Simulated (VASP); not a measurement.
# Y2In (P6_3/mmc) in VASP: a series of runs

The runs below take Y2In through single point, with r2SCAN.

Program: VASP 6.6.1. These are calculated values, not measurements. Logs are shortened: lines on timing, memory, paths and dates and some standing lists are left out, and cuts for length are marked.

### 1 The cell of the first run

Symmetry: P6_3/mmc, No. 194, hexagonal system. The conventional cell has a = 5.278 Å, b = 5.278 Å, c = 6.652 Å, α = 90.00°, β = 90.00°, γ = 120.00°. Within 4.0 Å of Y (site symmetry -6m2) lie 5 In at 3.05 to 3.33 Å and 6 Y at 3.47 Å. Within 4.4 Å of Y (site symmetry -3m) lie 8 Y at 3.33 to 3.47 Å and 6 In at 3.47 Å. Within 4.0 Å of In (site symmetry -6m2) lie 11 Y at 3.05 to 3.47 Å.

### 2 Single point, r2SCAN

The input, POSCAR:

```
Y2In
1.0
    5.2776445486     -0.0000000029      0.0000000000
   -2.6388222718      4.5705742527      0.0000000000
    0.0000000000      0.0000000000      6.6519442300
Y In
4 2
Direct
    0.3333333333      0.6666666667      0.7500000000
    0.6666666667      0.3333333333      0.2500000000
    0.0000000000      0.0000000000      0.0000000000
    0.0000000000      0.0000000000      0.5000000000
    0.3333333333      0.6666666667      0.2500000000
    0.6666666667      0.3333333333      0.7500000000
```

The input, INCAR.step1:

```
ALGO = Normal ; EDIFF = 1E-4
ENCUT = 520 ; GGA = PE
ISMEAR = -1 ; LASPH = True
LCHARG = False ; LREAL = False
LWAVE = True ; NBANDS = 44
NELM = 100 ; PREC = Accurate
SIGMA = 0.1
```

The input, INCAR.step2:

```
ALGO = Normal ; EDIFF = 1E-6
ENCUT = 520 ; ISIF = 2
ISMEAR = -1 ; ISTART = 1
LASPH = True ; LCHARG = False
LMIXTAU = True ; LREAL = False
LWAVE = False ; METAGGA = R2SCAN
NBANDS = 44 ; NELM = 100
PREC = Accurate ; SIGMA = 0.1
```

The input, KPOINTS:

```
k-points
0
Gamma
  7 7 5
```

Potentials or basis: VASP PAW PBE potentials, release 64 (Y_sv, In_d).

Launch:

```bash
$ cat potpaw_PBE.64/Y_sv/POTCAR potpaw_PBE.64/In_d/POTCAR > POTCAR
$ cp INCAR.step1 INCAR
$ mpirun -np 1 vasp_std > vasp.out
$ cp INCAR.step2 INCAR
$ mpirun -np 1 vasp_std > vasp.out
```

OUTCAR:

```text
EDIFF = 1E-6
   ENCUT = 520
   ISIF = 2
   ISMEAR = -1
   ISTART = 1
   LASPH = True
   LREAL = False
   METAGGA = R2SCAN
   NELM = 100
   PREC = Accurate

 ion  position               nearest neighbor table
   1  0.333  0.667  0.750-   6 3.05   6 3.05   6 3.05   5 3.33   5 3.33   3 3.47   4 3.47   4 3.47
                             3 3.47   4 3.47   3 3.47
   2  0.667  0.333  0.250-   5 3.05   5 3.05   5 3.05   6 3.33   6 3.33   3 3.47   4 3.47   3 3.47
                             4 3.47   3 3.47   4 3.47
   3  0.000  0.000  0.000-   4 3.33   4 3.33   1 3.47   5 3.47   6 3.47   2 3.47   2 3.47   6 3.47
                             1 3.47   5 3.47   2 3.47   6 3.47   1 3.47   5 3.47
   4  0.000  0.000  0.500-   3 3.33   3 3.33   1 3.47   5 3.47   6 3.47   2 3.47   2 3.47   6 3.47
                             1 3.47   5 3.47   2 3.47   6 3.47   1 3.47   5 3.47
   5  0.333  0.667  0.250-   2 3.05   2 3.05   2 3.05   1 3.33   1 3.33   3 3.47   4 3.47   4 3.47
                             3 3.47   4 3.47   3 3.47
   6  0.667  0.333  0.750-   1 3.05   1 3.05   1 3.05   2 3.33   2 3.33   3 3.47   4 3.47   3 3.47
                             4 3.47   3 3.47   4 3.47

  LATTYP: Found a hexagonal cell.
 ALAT       =     5.2776445486
 C/A-ratio  =     1.2604001972

  Lattice vectors:

 A1 = (   5.2776445486,  -0.0000000029,   0.0000000000)
 A2 = (  -2.6388222718,   4.5705742527,   0.0000000000)
 A3 = (   0.0000000000,   0.0000000000,   6.6519442300)

Analysis of symmetry for initial positions (statically):
=====================================================================
 Subroutine PRICEL returns:
 Original cell was already a primitive cell.

 Routine SETGRP: Setting up the symmetry group for a
 hexagonal supercell.

 Subroutine GETGRP returns: Found 24 space group operations
 (whereof 12 operations were pure point group operations)
 out of a pool of 24 trial point group operations.

The static configuration has the point symmetry D_3d.
 The point group associated with its full space group is D_6h.

Analysis of symmetry for dynamics (positions and initial velocities):
=====================================================================
 Subroutine PRICEL returns:
 Original cell was already a primitive cell.

 Routine SETGRP: Setting up the symmetry group for a
 hexagonal supercell.

 Subroutine GETGRP returns: Found 24 space group operations
 (whereof 12 operations were pure point group operations)
 out of a pool of 24 trial point group operations.

The dynamic configuration has the point symmetry D_3d.
 The point group associated with its full space group is D_6h.

 Subroutine INISYM returns: Found 24 space group operations
 (whereof 12 operations are pure point group operations),
 and found     1 'primitive' translations

----------------------------------------------------------------------------------------

                                     Primitive cell

  volume of cell :     160.4573

  direct lattice vectors                    reciprocal lattice vectors
     5.277644549 -0.000000003  0.000000000     0.189478467  0.109395444  0.000000000
    -2.638822272  4.570574253  0.000000000     0.000000000  0.218790888  0.000000000
     0.000000000  0.000000000  6.651944230     0.000000000  0.000000000  0.150331988

  length of vectors
     5.277644549  5.277644549  6.651944230     0.218790888  0.218790888  0.150331988

  position of ions in fractional coordinates (direct lattice)
     0.333333333  0.666666667  0.750000000
     0.666666667  0.333333333  0.250000000
     0.000000000  0.000000000  0.000000000
     0.000000000  0.000000000  0.500000000
     0.333333333  0.666666667  0.250000000
     0.666666667  0.333333333  0.750000000

  ion indices of the primitive-cell ions
   primitive index   ion index
                 1           1
                 2           2
                 3           3
                 4           4
                 5           5
                 6           6

----------------------------------------------------------------------------------------

 KPOINTS: k-points

Automatic generation of k-mesh.
 Grid dimensions read from file:
 generate k-points for:    7    7    5

 Generating k-lattice:

  Cartesian coordinates                     Fractional coordinates (reciprocal lattice)
     0.027068352  0.015627921  0.000000000     0.142857143  0.000000000  0.000000000
     0.000000000  0.031255841  0.000000000     0.000000000  0.142857143  0.000000000
     0.000000000  0.000000000  0.030066398     0.000000000  0.000000000  0.200000000

  Length of vectors
     0.031255841  0.031255841  0.030066398

  Shift w.r.t. Gamma in fractional coordinates (k-lattice)
     0.000000000  0.000000000  0.000000000

 Subroutine IBZKPT returns following result:
 ===========================================

 Found     24 irreducible k-points:

 Following reciprocal coordinates:
            Coordinates               Weight
  0.000000  0.000000  0.000000      1.000000
  0.142857 -0.000000  0.000000      6.000000
  0.285714 -0.000000  0.000000      6.000000
  0.428571 -0.000000  0.000000      6.000000
  0.142857  0.142857  0.000000      6.000000
  0.285714  0.142857  0.000000     12.000000
[... 16 lines left out ...]
  0.428571  0.142857  0.400000     12.000000
  0.285714  0.285714  0.400000     12.000000
   k-points           NKPTS =     24   k-points in BZ     NKDIM =     24   number of bands    NBANDS=     44
   number of dos      NEDOS =    301   number of ions     NIONS =      6
   total plane-waves  NPLWV =  80000
   dimension x,y,z NGX =    40 NGY =   40 NGZ =   50
   dimension x,y,z NGXF=    80 NGYF=   80 NGZF=  100
   ions per type =               4   2
   NGX,Y,Z   is equivalent  to a cutoff of  12.60, 12.60, 12.50 a.u.
   NGXF,Y,Z  is equivalent  to a cutoff of  25.20, 25.20, 24.99 a.u.
 SYSTEM =  unknown system
   PREC   = accura    normal or accurate (medium, high low for compatibility)
   ISTART =      1    job   : 0-new  1-cont  2-samecut
   ICHARG =      0    charge: 1-file 2-atom 10-const
   ISPIN  =      1    spin polarized calculation?
   LNONCOLLINEAR =      F non collinear calculations
   LSORBIT =      F    spin-orbit coupling
   LASPH  =      T    aspherical Exc in radial PAW
   ENCUT  =  520.0 eV  38.22 Ry    6.18 a.u.   9.81  9.81 12.37*2*pi/ulx,y,z
   NELM   =    100;   NELMIN=  2; NELMDL=  0     # of ELM steps
   EDIFF  = 0.1E-05   stopping-criterion for ELM
   LREAL  =      F    real-space projection
   EDIFFG = 0.1E-04   stopping-criterion for IOM
   NSW    =      0    number of steps for IOM
   IBRION =     -1    ionic relax: 0-MD 1-quasi-New 2-CG
   NFREE  =      0    steps in history (QN), initial steepest desc. (CG)
   ISIF   =      2    stress and relaxation
   ISYM   =      2    0-nonsym 1-usesym 2-fastsym
   POTIM  = 0.5000    time-step for ionic-motion
   TEBEG  =    0.0;   TEEND  =   0.0 temperature during run
   PSTRESS=    0.0 pullay stress
   NELECT =      70.0000    total number of electrons
   NUPDOWN=      -1.0000    fix difference up-down
   EMIN   =  10.00;   EMAX   =-10.00  energy-range for DOS
   EFERMI =   0.00;   METHOD = LEGACY
   ISMEAR =    -1;   SIGMA  =   0.10  broadening in eV -4-tet -1-fermi 0-gaus
   EFERMI_NEDOS =   21; number of points for ismear=-14 and -15
   IALGO  =     38    algorithm
   IMIX   =      4    mixing-type and parameters
     AMIX     =   0.40;   BMIX     =  1.00
     AMIX_MAG =   1.60;   BMIX_MAG =  1.00
  volume/ion in A,a.u.               =      26.74       180.47
  Fermi-wavevector in a.u.,A,eV,Ry     =   1.241617  2.346316 20.974918  1.541613
  Thomas-Fermi vector in A             =   2.376007
   LORBIT       =      0    0 simple, 1 ext, 2 COOP (PROOUT), +10 PAW based schemes
   METAGGA = R2SCAN    functional components
   LHFCALC =     F    Hartree Fock is set to
   AEXX    =    0.0000 exact exchange contribution
   IVDW    =     0    specifies the selected vdW correction
   LEPSILON=     F    determine dielectric tensor
   LRPA    =     F    only Hartree local field effects (RPA)
 non-spin polarized calculation
  energy-cutoff  :      520.00
  volume of cell :      160.46
 maximum number of plane-waves:      4339
 NGX is ok and might be reduce to    40
   NGX = 19   NGY = 19   NGZ = 25

 number of electron      70.0000022 magnetization

 Free energy of the ion-electron system (eV)
  ---------------------------------------------------
  ext. energy  EPLUGINS =         0.00000000
  ---------------------------------------------------
  free energy    TOTEN  =      -129.28277853 eV

  energy without entropy =     -129.06124851  energy(sigma->0) =     -129.17201352

 E-fermi :   5.3436     XC(G=0): -10.9675

 val. band max:        5.3419309669   @ k =   0.2857  -0.0000   0.4000
 cond. band min:       5.3484400666   @ k =   0.2857   0.2857   0.0000
 fundamental gap:      0.0065090996
 Fermi energy:         5.3436055324

 k-point     1 :       0.0000    0.0000    0.0000
  band No.  band energies     occupation
      1     -39.0329      2.00000
      2     -38.9684      2.00000
      3     -38.9324      2.00000
      4     -38.9285      2.00000
      5     -18.6315      2.00000
      6     -18.5720      2.00000
[... 36 lines left out ...]
     43       8.4735      0.00000
     44       9.1523      0.00000

 k-point     2 :       0.1429   -0.0000    0.0000
  band No.  band energies     occupation
      1     -39.0284      2.00000
      2     -38.9685      2.00000
      3     -38.9328      2.00000
      4     -38.9323      2.00000
      5     -18.6612      2.00000
      6     -18.5846      2.00000
[... 36 lines left out ...]
     43       8.2393      0.00000
     44       8.8861      0.00000

 k-point     3 :       0.2857   -0.0000    0.0000
  band No.  band energies     occupation
      1     -39.0164      2.00000
      2     -38.9688      2.00000
      3     -38.9444      2.00000
      4     -38.9323      2.00000
      5     -18.7125      2.00000
      6     -18.6095      2.00000
[... 976 lines left out ...]
     43       8.0244      0.00000
     44       8.0374      0.00000

 k-point    24 :       0.2857    0.2857    0.4000
  band No.  band energies     occupation
      1     -38.9776      2.00000
      2     -38.9713      2.00000
      3     -38.9623      2.00000
      4     -38.9505      2.00000
      5     -18.6084      2.00000
      6     -18.5965      2.00000
[... 36 lines left out ...]
     43       8.0659      0.00000
     44       8.3924      0.00000

------------------------ aborting loop because EDIFF is reached ----------------------------------------

  FORCE on cell =-STRESS in cart. coord.  units (eV):
  Direction    XX          YY          ZZ          XY          YZ          ZX
  --------------------------------------------------------------------------------------
  -------------------------------------------------------------------------------------
  Total        4.2311552      4.2311552      3.6370519     -0.0000000      0.0000000      0.0000000
  in kB       42.2483770     42.2483770     36.3162148     -0.0000000      0.0000000      0.0000000
  external PRESSURE =      40.2709896 kB  Pullay stress =       0.0000000 kB

 VOLUME and BASIS-vectors are now :
 -----------------------------------------------------------------------------
  energy-cutoff  :      520.00
  volume of cell :      160.46
      direct lattice vectors                 reciprocal lattice vectors
     5.277644549 -0.000000003  0.000000000     0.189478467  0.109395444  0.000000000
    -2.638822272  4.570574253  0.000000000     0.000000000  0.218790888  0.000000000
     0.000000000  0.000000000  6.651944230     0.000000000  0.000000000  0.150331988

 POSITION                                       TOTAL-FORCE (eV/Angst)
 -----------------------------------------------------------------------------------
      0.00000      3.04705      4.98896        -0.000000      0.000000     -0.000000
      2.63882      1.52352      1.66299         0.000000     -0.000000     -0.000000
      0.00000      0.00000      0.00000        -0.000000     -0.000000      0.000000
      0.00000      0.00000      3.32597         0.000000     -0.000000      0.000000
      0.00000      3.04705      1.66299        -0.000000      0.000000      0.000000
      2.63882      1.52352      4.98896         0.000000     -0.000000     -0.000000
 -----------------------------------------------------------------------------------
    total drift:                               -0.000000     -0.000000     -0.000000

  FREE ENERGIE OF THE ION-ELECTRON SYSTEM (eV)
  ---------------------------------------------------
  free  energy   TOTEN  =      -129.2827785278 eV

  energy  without entropy=     -129.0612485083  energy(sigma->0) =     -129.17201352
```

It took 7.3 min on 1 thread of Intel Xeon 6975P-C (Granite Rapids), shared host; peak memory 0.39 GiB.

What came out:

* Free energy: -129.2828 eV
* Pressure: 4.0 GPa
* Band gap on the k mesh: zero (bands 35 and 36 overlap by 0.69 eV)

Stress tensor (GPa, compression positive):
```
4.22 0.00 0.00
0.00 4.22 0.00
0.00 0.00 3.63
```

Levels at points of the mesh, in eV from the Fermi level:
| k point | band 32 | band 33 | band 34 | band 35 | band 36 | band 37 | band 38 | band 39 |
| --- | --- | --- | --- | --- | --- | --- | --- | --- |
| (0.00, 0.00, 0.00) | -0.93 | -0.88 | -0.88 | -0.37 | -0.37 | 0.03 | 0.03 | 2.25 |

Caveat: the cell stands under pressure; the PAW data sets were made with another functional, which shifts forces and pressure a little; spin-orbit coupling is left out, which moves the levels of the heavy elements.

### 3 Single point, r2SCAN

This run uses another cell than the first one, of 27.31 Å³/atom.

Edit POSCAR of step 2 so:

```diff
@@ -2,5 +2,5 @@
 1.0
-    5.2776445486     -0.0000000029      0.0000000000
-   -2.6388222718      4.5705742527      0.0000000000
-    0.0000000000      0.0000000000      6.6519442300
+    5.3148122795      0.0000000000      0.0000000000
+   -2.6574061398      4.6027624504      0.0000000000
+    0.0000000000      0.0000000000      6.6987904500
 Y In
```

The input, INCAR.step1:

```
ALGO = Normal ; EDIFF = 1E-4
ENCUT = 520 ; GGA = PE
ISMEAR = -1 ; LASPH = T
LCHARG = F ; LREAL = F
LWAVE = T ; NBANDS = 44
NELM = 60 ; PREC = Accurate
SIGMA = 0.1
```

The input, INCAR.step2:

```
ALGO = Normal ; EDIFF = 1E-6
ENCUT = 520 ; ISIF = 2
ISMEAR = -1 ; ISTART = 1
LASPH = T ; LCHARG = F
LMIXTAU = T ; LREAL = F
LWAVE = F ; METAGGA = R2SCAN
NBANDS = 44 ; NELM = 60
PREC = Accurate ; SIGMA = 0.1
```

KPOINTS is that of step 2.

Potentials or basis: VASP PAW PBE potentials, release 64 (Y_sv, In_d).

Launch:

```bash
$ cat potpaw_PBE.64/Y_sv/POTCAR potpaw_PBE.64/In_d/POTCAR > POTCAR
$ cp INCAR.step1 INCAR
$ mpirun -np 1 vasp_std > vasp.out
$ cp INCAR.step2 INCAR
$ mpirun -np 1 vasp_std > vasp.out
```

It took 7.5 min on 1 thread of Intel Xeon 6975P-C (Granite Rapids), shared host; peak memory 0.4 GiB.

Results (log left out):

```
Free energy            : -129.3525 eV
Pressure               : 2.5 GPa
Band gap on the k mesh : zero (bands 35 and 36 overlap by 0.67 eV)
```

Stress tensor (GPa, compression positive):
```
2.65 0.00 0.00
0.00 2.65 0.00
0.00 0.00 2.29
```

Levels at points of the mesh, in eV from the Fermi level:
| k point | band 31 | band 32 | band 33 | band 34 | band 35 | band 36 | band 37 | band 38 | band 39 | band 40 |
| --- | --- | --- | --- | --- | --- | --- | --- | --- | --- | --- |
| (0.00, 0.00, 0.00) | -2.26 | -0.91 | -0.87 | -0.87 | -0.35 | -0.35 | 0.02 | 0.02 | 2.14 | 2.46 |

Caveat: the PAW data sets were made with another functional, which shifts forces and pressure a little; spin-orbit coupling is left out, which moves the levels of the heavy elements.

### 4 Single point, r2SCAN

This run uses another cell than the first one, of 27.88 Å³/atom.

Edit POSCAR of step 3 so:

```diff
@@ -2,5 +2,5 @@
 1.0
-    5.3148122795      0.0000000000      0.0000000000
-   -2.6574061398      4.6027624504      0.0000000000
-    0.0000000000      0.0000000000      6.6987904500
+    5.3514673219      0.0000000000      0.0000000000
+   -2.6757336610      4.6345066483      0.0000000000
+    0.0000000000      0.0000000000      6.7449904600
 Y In
```

The input, INCAR.step1:

```
SYSTEM = Y2In
PREC = Accurate
ENCUT = 520
ISMEAR = -1
SIGMA = 0.1
LREAL = .False.
LASPH = .True.
NELM = 80
NBANDS = 44
GGA = PE
ALGO = Normal
EDIFF = 1E-4
LWAVE = .True.
LCHARG = .False.
```

The input, INCAR.step2:

```
SYSTEM = Y2In
PREC = Accurate
ENCUT = 520
EDIFF = 1E-6
ISMEAR = -1
SIGMA = 0.1
LREAL = .False.
LASPH = .True.
NELM = 80
ALGO = Normal
ISIF = 2
LWAVE = .False.
LCHARG = .False.
METAGGA = R2SCAN
LMIXTAU = .True.
NBANDS = 44
ISTART = 1
```

The input, KPOINTS:

```
regular mesh
0
Gamma
  7 7 5
  0 0 0
```

Launch:

```bash
$ cat potpaw_PBE.64/Y_sv/POTCAR potpaw_PBE.64/In_d/POTCAR > POTCAR
$ cp INCAR.step1 INCAR
$ mpirun -np 1 vasp_std > vasp.out
$ cp INCAR.step2 INCAR
$ mpirun -np 1 vasp_std > vasp.out
```

Wall time 6.1 min (1 thread of Intel Xeon 6975P-C (Granite Rapids), shared host); peak memory 0.39 GiB.

The run converged. Its results:

- Free energy: -129.3927 eV
- Pressure: 1.3 GPa
- Band gap on the k mesh: zero (bands 35 and 36 overlap by 0.64 eV)

Stress tensor (GPa, compression positive):
```
1.33 0.00 0.00
0.00 1.33 0.00
0.00 0.00 1.17
```

Levels at points of the mesh, in eV from the Fermi level:
```tsv
k point	band 33	band 34	band 35	band 36	band 37	band 38
(0.00, 0.00, 0.00)	-0.86	-0.86	-0.32	-0.32	0.01	0.01
```

Caveat: the PAW data sets were made with another functional, which shifts forces and pressure a little; spin-orbit coupling is left out, which moves the levels of the heavy elements.

### 5 The runs side by side

| cell | gap on the mesh (eV) | pressure (GPa) |
| --- | --- | --- |
| a = 5.278, b = 5.278, c = 6.652 Å, angles 90.0, 90.0, 120.0°, 6 atoms | none | 4.0 |
| a = 5.315, b = 5.315, c = 6.699 Å, angles 90.0, 90.0, 120.0°, 6 atoms | none | 2.5 |
| a = 5.351, b = 5.351, c = 6.745 Å, angles 90.0, 90.0, 120.0°, 6 atoms | none | 1.3 |

Alike in all rows: task single point; level r2SCAN; potentials or basis VASP PAW PBE potentials, release 64 (Y_sv, In_d); no spin polarisation; k mesh 7 × 7 × 5; cutoff (eV) 520; smearing fermi-dirac 0.1 eV.

Caveats: the PAW data sets were made with another functional, which shifts forces and pressure a little; spin-orbit coupling is left out, which moves the levels of the heavy elements; the cell stands under pressure (at least some runs).

Total energies depend on the potentials used, so only differences within one code and one set of settings carry meaning.

The gap in the log of VASP goes by the Fermi energy; the results here count the filled bands.